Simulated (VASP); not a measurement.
# Zn3CdSe4 in VASP: a series of runs, part 2 of 2

VASP 6.6.1. Earlier steps stand in the parts before.

## Step 4: Molecular dynamics, PBEsol+D3(BJ)

Contents of INCAR:

```
SYSTEM = Zn3CdSe4
PREC = Normal
ENCUT = 350
EDIFF = 1E-5
ISMEAR = 0
SIGMA = 0.05
LREAL = .FALSE.
LASPH = .TRUE.
NELM = 120
ALGO = Normal
ISIF = 2
LWAVE = .FALSE.
LCHARG = .FALSE.
GGA = PS
IVDW = 12
NBANDS = 46
IBRION = 0
NSW = 12
POTIM = 1.0
TEBEG = 1200.0
TEEND = 1200.0
ISYM = 0
NELMIN = 4
RANDOM_SEED = 54 0 0
MDALGO = 2
SMASS = 0
GGA_COMPAT = .FALSE.
MAXMIX = 40
```

Contents of KPOINTS:

```
regular mesh
0
G
  1 1 1
  0 0 0
```

Contents of POSCAR:

```
Zn3CdSe4
1.0
    5.7811260000      0.0000000000      0.0000000000
    0.0000000000      5.7811260000      0.0000000000
    0.0000000000      0.0000000000      5.7811260000
Zn Cd Se
3 1 4
Direct
    0.0000000000      0.5000000000      0.5000000000
    0.5000000000      0.5000000000      0.0000000000
    0.5000000000      0.0000000000      0.5000000000
    0.0000000000      0.0000000000      0.0000000000
    0.7384980000      0.7384980000      0.2615020000
    0.7384980000      0.2615020000      0.7384980000
    0.2615020000      0.7384980000      0.7384980000
    0.2615020000      0.2615020000      0.2615020000
```

Potentials or basis: VASP PAW PBE potentials, release 64 (Zn, Cd, Se).

Run with:

```bash
$ cat potpaw_PBE.64/Zn/POTCAR potpaw_PBE.64/Cd/POTCAR potpaw_PBE.64/Se/POTCAR > POTCAR
$ mpirun -np 1 vasp_gam > vasp.out
```

OUTCAR:

```text
SYSTEM = Zn3CdSe4
   PREC = Normal
   ENCUT = 350
   EDIFF = 1E-5
   ISMEAR = 0
   LREAL = .FALSE.
   LASPH = .TRUE.
   NELM = 120
   ISIF = 2
   GGA = PS
   IVDW = 12
   IBRION = 0
   NSW = 12
   POTIM = 1.0
   TEBEG = 1200.0
   ISYM = 0
   NELMIN = 4
 IVDW          = 12

 ion  position               nearest neighbor table
   1  0.000  0.500  0.500-   5 2.47   6 2.47   7 2.47   8 2.47
   2  0.500  0.500  0.000-   5 2.47   6 2.47   7 2.47   8 2.47
   3  0.500  0.000  0.500-   5 2.47   6 2.47   7 2.47   8 2.47
   4  0.000  0.000  0.000-   5 2.62   6 2.62   7 2.62   8 2.62
   5  0.738  0.738  0.262-   1 2.47   2 2.47   3 2.47   4 2.62
   6  0.738  0.262  0.738-   1 2.47   2 2.47   3 2.47   4 2.62
   7  0.262  0.738  0.738-   1 2.47   2 2.47   3 2.47   4 2.62
   8  0.262  0.262  0.262-   1 2.47   2 2.47   3 2.47   4 2.62

IMPORTANT INFORMATION: All symmetrisations will be switched off!
NOSYMM: (Re-)initialisation of all symmetry stuff for point group C_1.

----------------------------------------------------------------------------------------

                                     Primitive cell

  volume of cell :     193.2134

  direct lattice vectors                    reciprocal lattice vectors
     5.781126000  0.000000000  0.000000000     0.172976683  0.000000000  0.000000000
     0.000000000  5.781126000  0.000000000     0.000000000  0.172976683  0.000000000
     0.000000000  0.000000000  5.781126000     0.000000000  0.000000000  0.172976683

  length of vectors
     5.781126000  5.781126000  5.781126000     0.172976683  0.172976683  0.172976683

  position of ions in fractional coordinates (direct lattice)
     0.000000000  0.500000000  0.500000000
     0.500000000  0.500000000  0.000000000
     0.500000000  0.000000000  0.500000000
     0.000000000  0.000000000  0.000000000
     0.738498000  0.738498000  0.261502000
     0.738498000  0.261502000  0.738498000
     0.261502000  0.738498000  0.738498000
     0.261502000  0.261502000  0.261502000

  ion indices of the primitive-cell ions
   primitive index   ion index
                 1           1
                 2           2
                 3           3
                 4           4
                 5           5
                 6           6
                 7           7
                 8           8

----------------------------------------------------------------------------------------

 KPOINTS: regular mesh

Automatic generation of k-mesh.
 Grid dimensions read from file:
 generate k-points for:    1    1    1

 Generating k-lattice:

  Cartesian coordinates                     Fractional coordinates (reciprocal lattice)
     0.172976683  0.000000000  0.000000000     1.000000000  0.000000000  0.000000000
     0.000000000  0.172976683  0.000000000     0.000000000  1.000000000  0.000000000
     0.000000000  0.000000000  0.172976683     0.000000000  0.000000000  1.000000000

  Length of vectors
     0.172976683  0.172976683  0.172976683

  Shift w.r.t. Gamma in fractional coordinates (k-lattice)
     0.000000000  0.000000000  0.000000000

 Subroutine IBZKPT returns following result:
 ===========================================

 Found      1 irreducible k-points:

 Following reciprocal coordinates:
            Coordinates               Weight
  0.000000  0.000000  0.000000      1.000000
   k-points           NKPTS =      1   k-points in BZ     NKDIM =      1   number of bands    NBANDS=     46
   number of dos      NEDOS =    301   number of ions     NIONS =      8
   total plane-waves  NPLWV =  21952
   dimension x,y,z NGX =    28 NGY =   28 NGZ =   28
   dimension x,y,z NGXF=    56 NGYF=   56 NGZF=   56
   ions per type =               3   1   4
   NGX,Y,Z   is equivalent  to a cutoff of   8.05,  8.05,  8.05 a.u.
   NGXF,Y,Z  is equivalent  to a cutoff of  16.10, 16.10, 16.10 a.u.
 SYSTEM =  Zn3CdSe4
   PREC   = normal    normal or accurate (medium, high low for compatibility)
   ISTART =      0    job   : 0-new  1-cont  2-samecut
   ICHARG =      2    charge: 1-file 2-atom 10-const
   ISPIN  =      1    spin polarized calculation?
   LNONCOLLINEAR =      F non collinear calculations
   LSORBIT =      F    spin-orbit coupling
   LASPH  =      T    aspherical Exc in radial PAW
   ENCUT  =  350.0 eV  25.72 Ry    5.07 a.u.   8.82  8.82  8.82*2*pi/ulx,y,z
   NELM   =    120;   NELMIN=  4; NELMDL= -5     # of ELM steps
   EDIFF  = 0.1E-04   stopping-criterion for ELM
   LREAL  =      F    real-space projection
   EDIFFG = 0.1E-03   stopping-criterion for IOM
   NSW    =     12    number of steps for IOM
   IBRION =      0    ionic relax: 0-MD 1-quasi-New 2-CG
   NFREE  =      0    steps in history (QN), initial steepest desc. (CG)
   ISIF   =      2    stress and relaxation
   ISYM   =      0    0-nonsym 1-usesym 2-fastsym
   POTIM  = 1.0000    time-step for ionic-motion
   TEBEG  = 1200.0;   TEEND  =1200.0 temperature during run
   PSTRESS=    0.0 pullay stress
   NELECT =      72.0000    total number of electrons
   NUPDOWN=      -1.0000    fix difference up-down
   EMIN   =  10.00;   EMAX   =-10.00  energy-range for DOS
   EFERMI =   0.00;   METHOD = LEGACY
   ISMEAR =     0;   SIGMA  =   0.05  broadening in eV -4-tet -1-fermi 0-gaus
   EFERMI_NEDOS =   21; number of points for ismear=-14 and -15
   IALGO  =     38    algorithm
   IMIX   =      4    mixing-type and parameters
     AMIX     =   0.40;   BMIX     =  1.00
     AMIX_MAG =   1.60;   BMIX_MAG =  1.00
  volume/ion in A,a.u.               =      24.15       162.98
  Fermi-wavevector in a.u.,A,eV,Ry     =   1.178076  2.226240 18.883016  1.387863
  Thomas-Fermi vector in A             =   2.314411
   LORBIT       =      0    0 simple, 1 ext, 2 COOP (PROOUT), +10 PAW based schemes
   GGA     = PS    functional components
   LHFCALC =     F    Hartree Fock is set to
   AEXX    =    0.0000 exact exchange contribution
   IVDW    =    12    specifies the selected vdW correction
   LEPSILON=     F    determine dielectric tensor
   LRPA    =     F    only Hartree local field effects (RPA)
 molecular dynamics for ions
 non-spin polarized calculation
 Gauss-broadening in eV      SIGMA  =   0.05
  energy-cutoff  :      350.00
  volume of cell :      193.21
 maximum number of plane-waves:      1449
   NGX = 17   NGY = 17   NGZ = 17

--------------------------------------- Ionic step        1  -------------------------------------------

 number of electron      72.0000962 magnetization

 Free energy of the ion-electron system (eV)
  ---------------------------------------------------
  ext. energy  EPLUGINS =         0.00000000
  ---------------------------------------------------
  free energy    TOTEN  =       -21.01206817 eV

  energy without entropy =      -21.01206817  energy(sigma->0) =      -21.01206817

------------------------ aborting loop because EDIFF is reached ----------------------------------------

 Edisp (eV)   -2.28877

 E8    (eV) :    -1.4732

  FORCE on cell =-STRESS in cart. coord.  units (eV):
  Direction    XX          YY          ZZ          XY          YZ          ZX
  --------------------------------------------------------------------------------------
  -------------------------------------------------------------------------------------
  Total       1.80272     1.80271     1.80297    -0.00002     0.00002     0.00000
  in kB      14.94863    14.94854    14.95073    -0.00016     0.00015     0.00002
  external pressure =       14.95 kB  Pullay stress =        0.00 kB
[... 141 lines left out ...]
  ENERGY OF THE ELECTRON-ION-THERMOSTAT SYSTEM (eV)
  ---------------------------------------------------
% ion-electron   TOTEN  =       -23.285523  see above
  kinetic energy EKIN   =         1.070674
  kin. lattice  EKIN_LAT=         0.000000  (temperature 1183.29 K)
  nose potential ES     =        -0.000246
  nose kinetic   EPS    =         0.000002
  ---------------------------------------------------
  total energy   ETOTAL =       -22.215093 eV

[... ionic steps 4 to 9 ...]

--------------------------------------- Ionic step       10  -------------------------------------------

 number of electron      71.9999988 magnetization

------------------------ aborting loop because EDIFF is reached ----------------------------------------

 Edisp (eV)   -2.28890

 E8    (eV) :    -1.4733
[... 93 lines left out ...]
  ENERGY OF THE ELECTRON-ION-THERMOSTAT SYSTEM (eV)
  ---------------------------------------------------
% ion-electron   TOTEN  =       -23.170448  see above
  kinetic energy EKIN   =         0.989348
  kin. lattice  EKIN_LAT=         0.000000  (temperature 1093.41 K)
  nose potential ES     =        -0.036231
  nose kinetic   EPS    =         0.002416
  ---------------------------------------------------
  total energy   ETOTAL =       -22.214915 eV

--------------------------------------- Ionic step       12  -------------------------------------------

 number of electron      71.9999918 magnetization

 Free energy of the ion-electron system (eV)
  ---------------------------------------------------
  ext. energy  EPLUGINS =         0.00000000
  ---------------------------------------------------
  free energy    TOTEN  =       -20.86193797 eV

  energy without entropy =      -20.86193797  energy(sigma->0) =      -20.86193797

 E-fermi :   1.8992     XC(G=0):  -9.2133

 val. band max:        1.6284688604   @ k =   0.0000   0.0000   0.0000
 cond. band min:       2.3954861630   @ k =   0.0000   0.0000   0.0000
 fundamental gap:      0.7670173027
 Fermi energy:         1.8991954693

 k-point     1 :       0.0000    0.0000    0.0000
  band No.  band energies     occupation
      1     -11.4579      2.00000
      2     -10.6438      2.00000
      3     -10.4749      2.00000
      4     -10.3415      2.00000
      5      -6.6037      2.00000
      6      -6.5942      2.00000
[... 83 lines left out ...]
  ENERGY OF THE ELECTRON-ION-THERMOSTAT SYSTEM (eV)
  ---------------------------------------------------
% ion-electron   TOTEN  =       -23.150813  see above
  kinetic energy EKIN   =         0.981185
  kin. lattice  EKIN_LAT=         0.000000  (temperature 1084.39 K)
  nose potential ES     =        -0.048853
  nose kinetic   EPS    =         0.003588
  ---------------------------------------------------
  total energy   ETOTAL =       -22.214893 eV
```

It took 2.6 min on 1 thread of Intel Xeon 8259CL, shared host; peak memory 0.18 GiB.

What came out:

| Property | Result |
| --- | --- |
| Dispersion energy per atom | -0.286 eV |

The path:
```
step  potential energy change (eV)  largest force (eV/Å)  pressure (GPa)  volume (Å³)  temperature (K)
   1                        0.0000                0.4429            1.49       193.21             1198
   2                        0.0069                0.4811            1.50       193.21             1192
   3                        0.0153                0.5233            1.51       193.21             1183
   4                        0.0252                0.5645            1.54       193.21             1173
   5                        0.0364                0.6081            1.59       193.21             1162
   6                        0.0491                0.6522            1.64       193.21             1150
   7                        0.0630                0.6973            1.67       193.21             1138
   8                        0.0781                0.7438            1.72       193.21             1126
   9                        0.0944                0.7901            1.76       193.21             1114
  10                        0.1118                0.8375            1.80       193.21             1104
  11                        0.1304                0.8861            1.88       193.21             1093
  12                        0.1500                0.9351            1.95       193.21             1084
```

Caveat: the k points lie up to 1.09 Å⁻¹ apart; three body term missing; the PAW data sets were made with another functional, which shifts forces and pressure a little.
